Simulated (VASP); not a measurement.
How well do functionals in VASP give the band gap of BaSnO3 (cubic perovskite)? (Scalar-relativistic values.)

The measured value is 2.95 eV (as given by Hyung Joon Kim et al., Physical Review B (2012), arXiv:1207.0764).

**Question.** Order HSE06 (PBE cell), SCAN (PBEsol cell), PBEsol (own cell), PBE (own cell), LDA (own cell) by the size of their error, smallest first.

**Answer.** HSE06 (PBE cell) (1.96, -0.99), SCAN (PBEsol cell) (1.39, -1.56), LDA (own cell) (1.00, -1.95), PBEsol (own cell) (0.69, -2.26), PBE (own cell) (0.33, -2.62)

Only levels that ran to the end are used. Left out are those held back, those with too coarse a band path, GW runs whose mesh misses a band edge, hybrids' fits of cells that aren't cubic and levels without matching references; a question may draw on a part of the rest.

The compound is BaSnO3 in the cubic perovskite structure. Unless said otherwise, spin-orbit coupling is left out, though it shifts the bands of the heavy elements here.
